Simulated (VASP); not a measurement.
# In3Bi (Pm-3m) in VASP: notebook, part 2 of 2

VASP 6.6.1. Earlier steps stand in the parts before.

### Step 3. Single point, PBEsol

This run uses another cell than the first one, of 30.67 Å³/atom.

The input, INCAR:

```
SYSTEM = In3Bi
  ALGO = Normal
  EDIFF = 1E-6
  ENCUT = 500
  GGA = PS
  GGA_COMPAT = .FALSE.
  ISIF = 2
  ISMEAR = 1
  LASPH = .TRUE.
  LCHARG = .FALSE.
  LREAL = .FALSE.
  LWAVE = .FALSE.
  NBANDS = 35
  NELM = 120
  PREC = Accurate
  SIGMA = 0.1
```

The input, KPOINTS:

```
k-points
0
G
  5 5 5
  0 0 0
```

The input, POSCAR:

```
In3Bi
1.0
    4.9691186335      0.0000000000      0.0000000000
    0.0000000000      4.9691186335      0.0000000000
    0.0000000000      0.0000000000      4.9691186335
In Bi
3 1
Direct
    0.0000000000      0.5000000000      0.5000000000
    0.5000000000      0.0000000000      0.5000000000
    0.5000000000      0.5000000000      0.0000000000
    0.0000000000      0.0000000000      0.0000000000
```

Potentials or basis: VASP PAW PBE potentials, release 64 (In_d, Bi_d).

Started as:

```sh
$ cat potpaw_PBE.64/In_d/POTCAR potpaw_PBE.64/Bi_d/POTCAR > POTCAR
$ mpirun -np 1 vasp_std > vasp.out
```

OUTCAR:

```text
SYSTEM = In3Bi
   EDIFF = 1E-6
   ENCUT = 500
   GGA = PS
   ISIF = 2
   ISMEAR = 1
   LASPH = .TRUE.
   LREAL = .FALSE.
   NELM = 120
   PREC = Accurate

 ion  position               nearest neighbor table
   1  0.000  0.500  0.500-   2 3.51   3 3.51   4 3.51   3 3.51   4 3.51   2 3.51   4 3.51   4 3.51
                             2 3.51   3 3.51   3 3.51   2 3.51
   2  0.500  0.000  0.500-   1 3.51   3 3.51   4 3.51   3 3.51   4 3.51   1 3.51   3 3.51   3 3.51
                             1 3.51   4 3.51   4 3.51   1 3.51
   3  0.500  0.500  0.000-   1 3.51   2 3.51   4 3.51   1 3.51   2 3.51   2 3.51   4 3.51   2 3.51
                             1 3.51   4 3.51   1 3.51   4 3.51
   4  0.000  0.000  0.000-   1 3.51   2 3.51   3 3.51   1 3.51   2 3.51   1 3.51   3 3.51   1 3.51
                             2 3.51   3 3.51   2 3.51   3 3.51

  LATTYP: Found a simple cubic cell.
 ALAT       =     4.9691186335

  Lattice vectors:

 A1 = (   4.9691186335,   0.0000000000,   0.0000000000)
 A2 = (   0.0000000000,   4.9691186335,   0.0000000000)
 A3 = (   0.0000000000,   0.0000000000,   4.9691186335)

Analysis of symmetry for initial positions (statically):
=====================================================================
 Subroutine PRICEL returns:
 Original cell was already a primitive cell.

 Routine SETGRP: Setting up the symmetry group for a
 simple cubic supercell.

 Subroutine GETGRP returns: Found 48 space group operations
 (whereof 48 operations were pure point group operations)
 out of a pool of 48 trial point group operations.

The static configuration has the point symmetry O_h .

Analysis of symmetry for dynamics (positions and initial velocities):
=====================================================================
 Subroutine PRICEL returns:
 Original cell was already a primitive cell.

 Routine SETGRP: Setting up the symmetry group for a
 simple cubic supercell.

 Subroutine GETGRP returns: Found 48 space group operations
 (whereof 48 operations were pure point group operations)
 out of a pool of 48 trial point group operations.

The dynamic configuration has the point symmetry O_h .

 Subroutine INISYM returns: Found 48 space group operations
 (whereof 48 operations are pure point group operations),
 and found     1 'primitive' translations

----------------------------------------------------------------------------------------

                                     Primitive cell

  volume of cell :     122.6982

  direct lattice vectors                    reciprocal lattice vectors
     4.969118633  0.000000000  0.000000000     0.201242931  0.000000000  0.000000000
     0.000000000  4.969118633  0.000000000     0.000000000  0.201242931  0.000000000
     0.000000000  0.000000000  4.969118633     0.000000000  0.000000000  0.201242931

  length of vectors
     4.969118633  4.969118633  4.969118633     0.201242931  0.201242931  0.201242931

  position of ions in fractional coordinates (direct lattice)
     0.000000000  0.500000000  0.500000000
     0.500000000  0.000000000  0.500000000
     0.500000000  0.500000000  0.000000000
     0.000000000  0.000000000  0.000000000

  ion indices of the primitive-cell ions
   primitive index   ion index
[... 28 lines left out ...]

 Found     10 irreducible k-points:

 Following reciprocal coordinates:
            Coordinates               Weight
  0.000000  0.000000  0.000000      1.000000
  0.200000  0.000000  0.000000      6.000000
  0.400000  0.000000  0.000000      6.000000
  0.200000  0.200000  0.000000     12.000000
  0.400000  0.200000  0.000000     24.000000
  0.400000  0.400000  0.000000     12.000000
  0.200000  0.200000  0.200000      8.000000
  0.400000  0.200000  0.200000     24.000000
  0.400000  0.400000  0.200000     24.000000
  0.400000  0.400000  0.400000      8.000000
   k-points           NKPTS =     10   k-points in BZ     NKDIM =     10   number of bands    NBANDS=     35
   number of dos      NEDOS =    301   number of ions     NIONS =      4
   total plane-waves  NPLWV =  46656
   dimension x,y,z NGX =    36 NGY =   36 NGZ =   36
   dimension x,y,z NGXF=    72 NGYF=   72 NGZF=   72
   ions per type =               3   1
   NGX,Y,Z   is equivalent  to a cutoff of  12.04, 12.04, 12.04 a.u.
   NGXF,Y,Z  is equivalent  to a cutoff of  24.09, 24.09, 24.09 a.u.
 SYSTEM =  In3Bi
   PREC   = accura    normal or accurate (medium, high low for compatibility)
   ISTART =      0    job   : 0-new  1-cont  2-samecut
   ICHARG =      2    charge: 1-file 2-atom 10-const
   ISPIN  =      1    spin polarized calculation?
   LNONCOLLINEAR =      F non collinear calculations
   LSORBIT =      F    spin-orbit coupling
   LASPH  =      T    aspherical Exc in radial PAW
   ENCUT  =  500.0 eV  36.75 Ry    6.06 a.u.   9.06  9.06  9.06*2*pi/ulx,y,z
   NELM   =    120;   NELMIN=  2; NELMDL= -5     # of ELM steps
   EDIFF  = 0.1E-05   stopping-criterion for ELM
   LREAL  =      F    real-space projection
   EDIFFG = 0.1E-04   stopping-criterion for IOM
   NSW    =      0    number of steps for IOM
   IBRION =     -1    ionic relax: 0-MD 1-quasi-New 2-CG
   NFREE  =      0    steps in history (QN), initial steepest desc. (CG)
   ISIF   =      2    stress and relaxation
   ISYM   =      2    0-nonsym 1-usesym 2-fastsym
   POTIM  = 0.5000    time-step for ionic-motion
   TEBEG  =    0.0;   TEEND  =   0.0 temperature during run
   PSTRESS=    0.0 pullay stress
   NELECT =      54.0000    total number of electrons
   NUPDOWN=      -1.0000    fix difference up-down
   EMIN   =  10.00;   EMAX   =-10.00  energy-range for DOS
   EFERMI =   0.00;   METHOD = LEGACY
   ISMEAR =     1;   SIGMA  =   0.10  broadening in eV -4-tet -1-fermi 0-gaus
   EFERMI_NEDOS =   21; number of points for ismear=-14 and -15
   IALGO  =     38    algorithm
   IMIX   =      4    mixing-type and parameters
     AMIX     =   0.40;   BMIX     =  1.00
     AMIX_MAG =   1.60;   BMIX_MAG =  1.00
  volume/ion in A,a.u.               =      30.67       207.00
  Fermi-wavevector in a.u.,A,eV,Ry     =   1.245260  2.353200 21.098181  1.550673
  Thomas-Fermi vector in A             =   2.379490
   LORBIT       =      0    0 simple, 1 ext, 2 COOP (PROOUT), +10 PAW based schemes
   GGA     = PS    functional components
   LHFCALC =     F    Hartree Fock is set to
   AEXX    =    0.0000 exact exchange contribution
   IVDW    =     0    specifies the selected vdW correction
   LEPSILON=     F    determine dielectric tensor
   LRPA    =     F    only Hartree local field effects (RPA)
 non-spin polarized calculation
 Methfessel and Paxton  Order N= 1 SIGMA  =   0.10
  energy-cutoff  :      500.00
  volume of cell :      122.70
 maximum number of plane-waves:      3127
   NGX = 19   NGY = 19   NGZ = 19

 number of electron      53.9999972 magnetization

 Free energy of the ion-electron system (eV)
  ---------------------------------------------------
  ext. energy  EPLUGINS =         0.00000000
  ---------------------------------------------------
  free energy    TOTEN  =       -12.94858610 eV

  energy without entropy =      -12.93828191  energy(sigma->0) =      -12.94515137

 E-fermi :   6.2243     XC(G=0):  -9.8743

 val. band max:        6.2215800787   @ k =   0.2000   0.2000   0.2000
 cond. band min:       6.4048689708   @ k =   0.2000   0.2000   0.0000
 fundamental gap:      0.1832888921
 Fermi energy:         6.2242674550

 k-point     1 :       0.0000    0.0000    0.0000
  band No.  band energies     occupation
      1     -16.3528      2.00000
      2     -16.3528      2.00000
      3     -16.3518      2.00000
      4     -16.3518      2.00000
      5     -16.3518      2.00000
      6      -8.2940      2.00000
[... 369 lines left out ...]
     34      12.6891      0.00000
     35      13.2689      0.00000

------------------------ aborting loop because EDIFF is reached ----------------------------------------

  FORCE on cell =-STRESS in cart. coord.  units (eV):
  Direction    XX          YY          ZZ          XY          YZ          ZX
  --------------------------------------------------------------------------------------
  -------------------------------------------------------------------------------------
  Total       -2.5472473     -2.5472473     -2.5472473      0.0000000      0.0000000      0.0000000
  in kB      -33.2616357    -33.2616357    -33.2616357      0.0000000      0.0000000      0.0000000
  external PRESSURE =     -33.2616357 kB  Pullay stress =       0.0000000 kB

 VOLUME and BASIS-vectors are now :
 -----------------------------------------------------------------------------
  energy-cutoff  :      500.00
  volume of cell :      122.70
      direct lattice vectors                 reciprocal lattice vectors
     4.969118633  0.000000000  0.000000000     0.201242931  0.000000000  0.000000000
     0.000000000  4.969118633  0.000000000     0.000000000  0.201242931  0.000000000
     0.000000000  0.000000000  4.969118633     0.000000000  0.000000000  0.201242931

 POSITION                                       TOTAL-FORCE (eV/Angst)
 -----------------------------------------------------------------------------------
      0.00000      2.48456      2.48456         0.000000      0.000000      0.000000
      2.48456      0.00000      2.48456         0.000000      0.000000      0.000000
      2.48456      2.48456      0.00000         0.000000      0.000000      0.000000
      0.00000      0.00000      0.00000         0.000000      0.000000      0.000000
 -----------------------------------------------------------------------------------
    total drift:                                0.000000      0.000000      0.000000

  FREE ENERGIE OF THE ION-ELECTRON SYSTEM (eV)
  ---------------------------------------------------
  free  energy   TOTEN  =       -12.9485860975 eV

  energy  without entropy=      -12.9382819099  energy(sigma->0) =      -12.94515137
```

OSZICAR:

```text
N       E                     dE             d eps       ncg     rms          rms(c)
DAV:   1     0.545223895415E+03    0.54522E+03   -0.25923E+04   700   0.195E+03
DAV:   2     0.461714795903E+02   -0.49905E+03   -0.49181E+03   700   0.491E+02
DAV:   3    -0.104338454547E+02   -0.56605E+02   -0.55934E+02   807   0.189E+02
DAV:   4    -0.129162264907E+02   -0.24824E+01   -0.24759E+01   826   0.430E+01
DAV:   5    -0.130486913898E+02   -0.13246E+00   -0.13245E+00  1084   0.838E+00    0.288E+00
DAV:   6    -0.129629985873E+02    0.85693E-01   -0.23107E-01   855   0.505E+00    0.156E+00
DAV:   7    -0.129502508148E+02    0.12748E-01   -0.45436E-02   855   0.189E+00    0.501E-01
DAV:   8    -0.129488414940E+02    0.14093E-02   -0.33890E-03  1009   0.386E-01    0.209E-01
DAV:   9    -0.129485933084E+02    0.24819E-03   -0.60478E-04   825   0.301E-01    0.503E-02
DAV:  10    -0.129485859112E+02    0.73972E-05   -0.52777E-05   911   0.470E-02    0.197E-02
DAV:  11    -0.129485860975E+02   -0.18629E-06   -0.75072E-06   748   0.223E-02
   1 F= -.12948586E+02 E0= -.12945151E+02  d E =-.103042E-01
```

stdout:

```text
POSCAR found type information on POSCAR InBi
 POSCAR found :  2 types and       4 ions
 scaLAPACK will be used
 -----------------------------------------------------------------------------
|                                                                             |
|                                                                             |
|     You enforced a specific xc type in the INCAR file but a different       |
|     I HOPE YOU KNOW WHAT YOU ARE DOING!                                     |
|                                                                             |
 -----------------------------------------------------------------------------

 LDA part: xc-table for (Slater+PW92), standard interpolation
 POSCAR, INCAR and KPOINTS ok, starting setup
 FFT: planning ... GRIDC
 FFT: planning ... GRID_SOFT
 FFT: planning ... GRID
 WAVECAR not read
 entering main loop
```

Wall time 22 s (1 thread of Intel Xeon 8481C, shared host); peak memory 0.21 GiB.

Results:

```
Free energy            : -12.9486 eV
Pressure               : -3.3 GPa
Band gap on the k mesh : zero (bands 27 and 28 overlap by 1.93 eV)
```

Caveat: the cell stands under tension; the PAW data sets were made with another functional, which shifts forces and pressure a little; spin-orbit coupling is left out, which moves the levels of the heavy elements.

### Step 4. Single point, PBEsol

This run uses another cell than the first one, of 25.68 Å³/atom.

The input, INCAR:

```
SYSTEM = In3Bi
  PREC = Accurate
  ENCUT = 500
  EDIFF = 1E-6
  ISMEAR = 1
  SIGMA = 0.1
  LREAL = .False.
  LASPH = .True.
  NELM = 120
  ALGO = Normal
  ISIF = 2
  LWAVE = .False.
  LCHARG = .False.
  GGA = PS
  NBANDS = 35
  GGA_COMPAT = .False.
```

The input, KPOINTS:

```
Automatic mesh
0
Gamma
  5 5 5
  0 0 0
```

The input, POSCAR:

```
In3Bi
1.0
    4.6833582528      0.0000000000      0.0000000000
    0.0000000000      4.6833582528      0.0000000000
    0.0000000000      0.0000000000      4.6833582528
In Bi
3 1
Direct
    0.0000000000      0.5000000000      0.5000000000
    0.5000000000      0.0000000000      0.5000000000
    0.5000000000      0.5000000000      0.0000000000
    0.0000000000      0.0000000000      0.0000000000
```

Started as:

```sh
$ cat potpaw_PBE.64/In_d/POTCAR potpaw_PBE.64/Bi_d/POTCAR > POTCAR
$ mpirun -np 1 vasp_std > vasp.out
```

Run time: 29 s. Hardware: 1 thread of Intel Xeon (Emerald Rapids), shared host; peak memory 0.2 GiB.

The run converged. Its results:

```yaml
Free_energy: -12.9742 eV
Pressure: 3.7 GPa
Band_gap_on_the_k_mesh: zero (bands 27 and 28 overlap by 2.49 eV)
```

Levels at points of the mesh, in eV from the Fermi level:
```tsv
k point	band 23	band 24	band 25	band 26	band 27	band 28	band 29	band 30	band 31	band 32
(0.00, 0.00, 0.00)	-3.37	-3.37	-3.37	-2.38	-2.38	2.46	2.46	2.46	3.66	3.66
```

Caveat: the cell stands under pressure; the PAW data sets were made with another functional, which shifts forces and pressure a little; spin-orbit coupling is left out, which moves the levels of the heavy elements.

### Step 5. Single point, PBEsol

This run uses another cell than the first one, of 27.11 Å³/atom.

The input, INCAR:

```
SYSTEM = In3Bi
PREC = Accurate
ENCUT = 500
EDIFF = 1E-6
ISMEAR = 1
SIGMA = 0.1
LREAL = .FALSE.
LASPH = .TRUE.
NELM = 120
ALGO = Normal
ISIF = 2
LWAVE = .FALSE.
LCHARG = .TRUE.
GGA = PS
LELF = .TRUE.
LVHAR = .TRUE.
NBANDS = 35
GGA_COMPAT = .FALSE.
```

The input, KPOINTS:

```
Automatic mesh
0
G
  5 5 5
  0 0 0
```

The input, POSCAR:

```
In3Bi
1.0
    4.7685288258      0.0000000000      0.0000000000
    0.0000000000      4.7685288258      0.0000000000
    0.0000000000      0.0000000000      4.7685288258
In Bi
3 1
Direct
    0.0000000000      0.5000000000      0.5000000000
    0.5000000000      0.0000000000      0.5000000000
    0.5000000000      0.5000000000      0.0000000000
    0.0000000000      0.0000000000      0.0000000000
```

Started as:

```sh
$ cat potpaw_PBE.64/In_d/POTCAR potpaw_PBE.64/Bi_d/POTCAR > POTCAR
$ mpirun -np 1 vasp_std > vasp.out
```

Run time: 20 s. Hardware: 1 thread of Intel Xeon 8481C, shared host; peak memory 0.21 GiB.

It converged, with:

- Free energy: -13.0611 eV
- Pressure: 1.1 GPa
- Band gap on the k mesh: zero (bands 27 and 28 overlap by 2.31 eV)

Levels at points of the mesh, in eV from the Fermi level:
```tsv
k point	band 25	band 26	band 27	band 28	band 29	band 30
(0.00, 0.00, 0.00)	-3.13	-2.43	-2.43	2.40	2.40	2.40
```

Caveat: the PAW data sets were made with another functional, which shifts forces and pressure a little; spin-orbit coupling is left out, which moves the levels of the heavy elements.

### Step 6. Overview

```tsv
cell	gap on the mesh (eV)	pressure (GPa)
a = 5.007 Å, 4 atoms	none	-3.9
a = 4.969 Å, 4 atoms	none	-3.3
a = 4.683 Å, 4 atoms	none	3.7
a = 4.769 Å, 4 atoms	none	1.1
```

Alike in all rows: task single point; level PBEsol; potentials or basis VASP PAW PBE potentials, release 64 (In_d, Bi_d); no spin polarisation; k mesh 5 × 5 × 5; cutoff (eV) 500; smearing methfessel-paxton 0.1 eV.

Caveats: the PAW data sets were made with another functional, which shifts forces and pressure a little; spin-orbit coupling is left out, which moves the levels of the heavy elements; the cell stands under tension (at least some runs); the cell stands under pressure (at least some runs).

Total energies depend on the potentials used, so only differences within one code and one set of settings carry meaning.

The gap in the log of VASP goes by the Fermi energy; the results here count the filled bands.